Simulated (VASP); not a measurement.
Set up this calculation in VASP 6.6.1, as the native input.

* Task: relaxation of cell and atoms
* Functional: PBEsol
* Potentials or basis: VASP PAW PBE potentials, release 64 (Y_sv, S)
* Cutoff: 520 eV
* k mesh: 10 × 10 × 10
* Occupations: gaussian, width 0.02 eV
* Spin: no spin polarisation
* Further INCAR settings: ALGO = Fast; EDIFF = 1e-07; IBRION = 2; EDIFFG = -0.002; NSW = 80; ISIF = 3

The structure of YS lies in POSCAR:

```
YS                                      
1.0
   -0.0000000000      2.7294910997      2.7294910997
    2.7294910997      0.0000000000      2.7294910997
    2.7294910997      2.7294910997      0.0000000000
  Y               S             
     1     1
Direct
     0.5000000000000000    0.5000000000000000    0.5000000000000000
     0.0000000000000000    0.0000000000000000    0.0000000000000000
```

The input as run:

INCAR

```
  ALGO = Fast
  EDIFF = 1E-7
  EDIFFG = -0.002
  ENCUT = 520
  GGA = PS
  IBRION = 2
  ISIF = 3
  ISMEAR = 0
  LASPH = T
  LCHARG = F
  LREAL = F
  LWAVE = F
  NELM = 80
  NSW = 80
  PREC = Accurate
  SIGMA = 0.02
```

KPOINTS

```
k-points
0
Gamma
  10 10 10
```

Potentials or basis: VASP PAW PBE potentials, release 64 (Y_sv, S).

The run is started by

```bash
$ cat potpaw_PBE.64/Y_sv/POTCAR potpaw_PBE.64/S/POTCAR > POTCAR
$ mpirun -np 1 vasp_std > vasp.out
```

It gave:

The pressure after relaxing is 0.0 GPa. The band gap on the k mesh is zero (an odd number of electrons rules out a gap without spin polarisation).

Caveat: the relaxation stopped at its first step, so nothing moved; the PAW data sets were made with another functional, which shifts forces and pressure a little.

Wall time 2.1 min on 1 thread of Intel(R) Xeon(R) Platinum 8375C CPU @ 2.90GHz (Ice Lake) (shared host), peak memory 0.2 GiB.
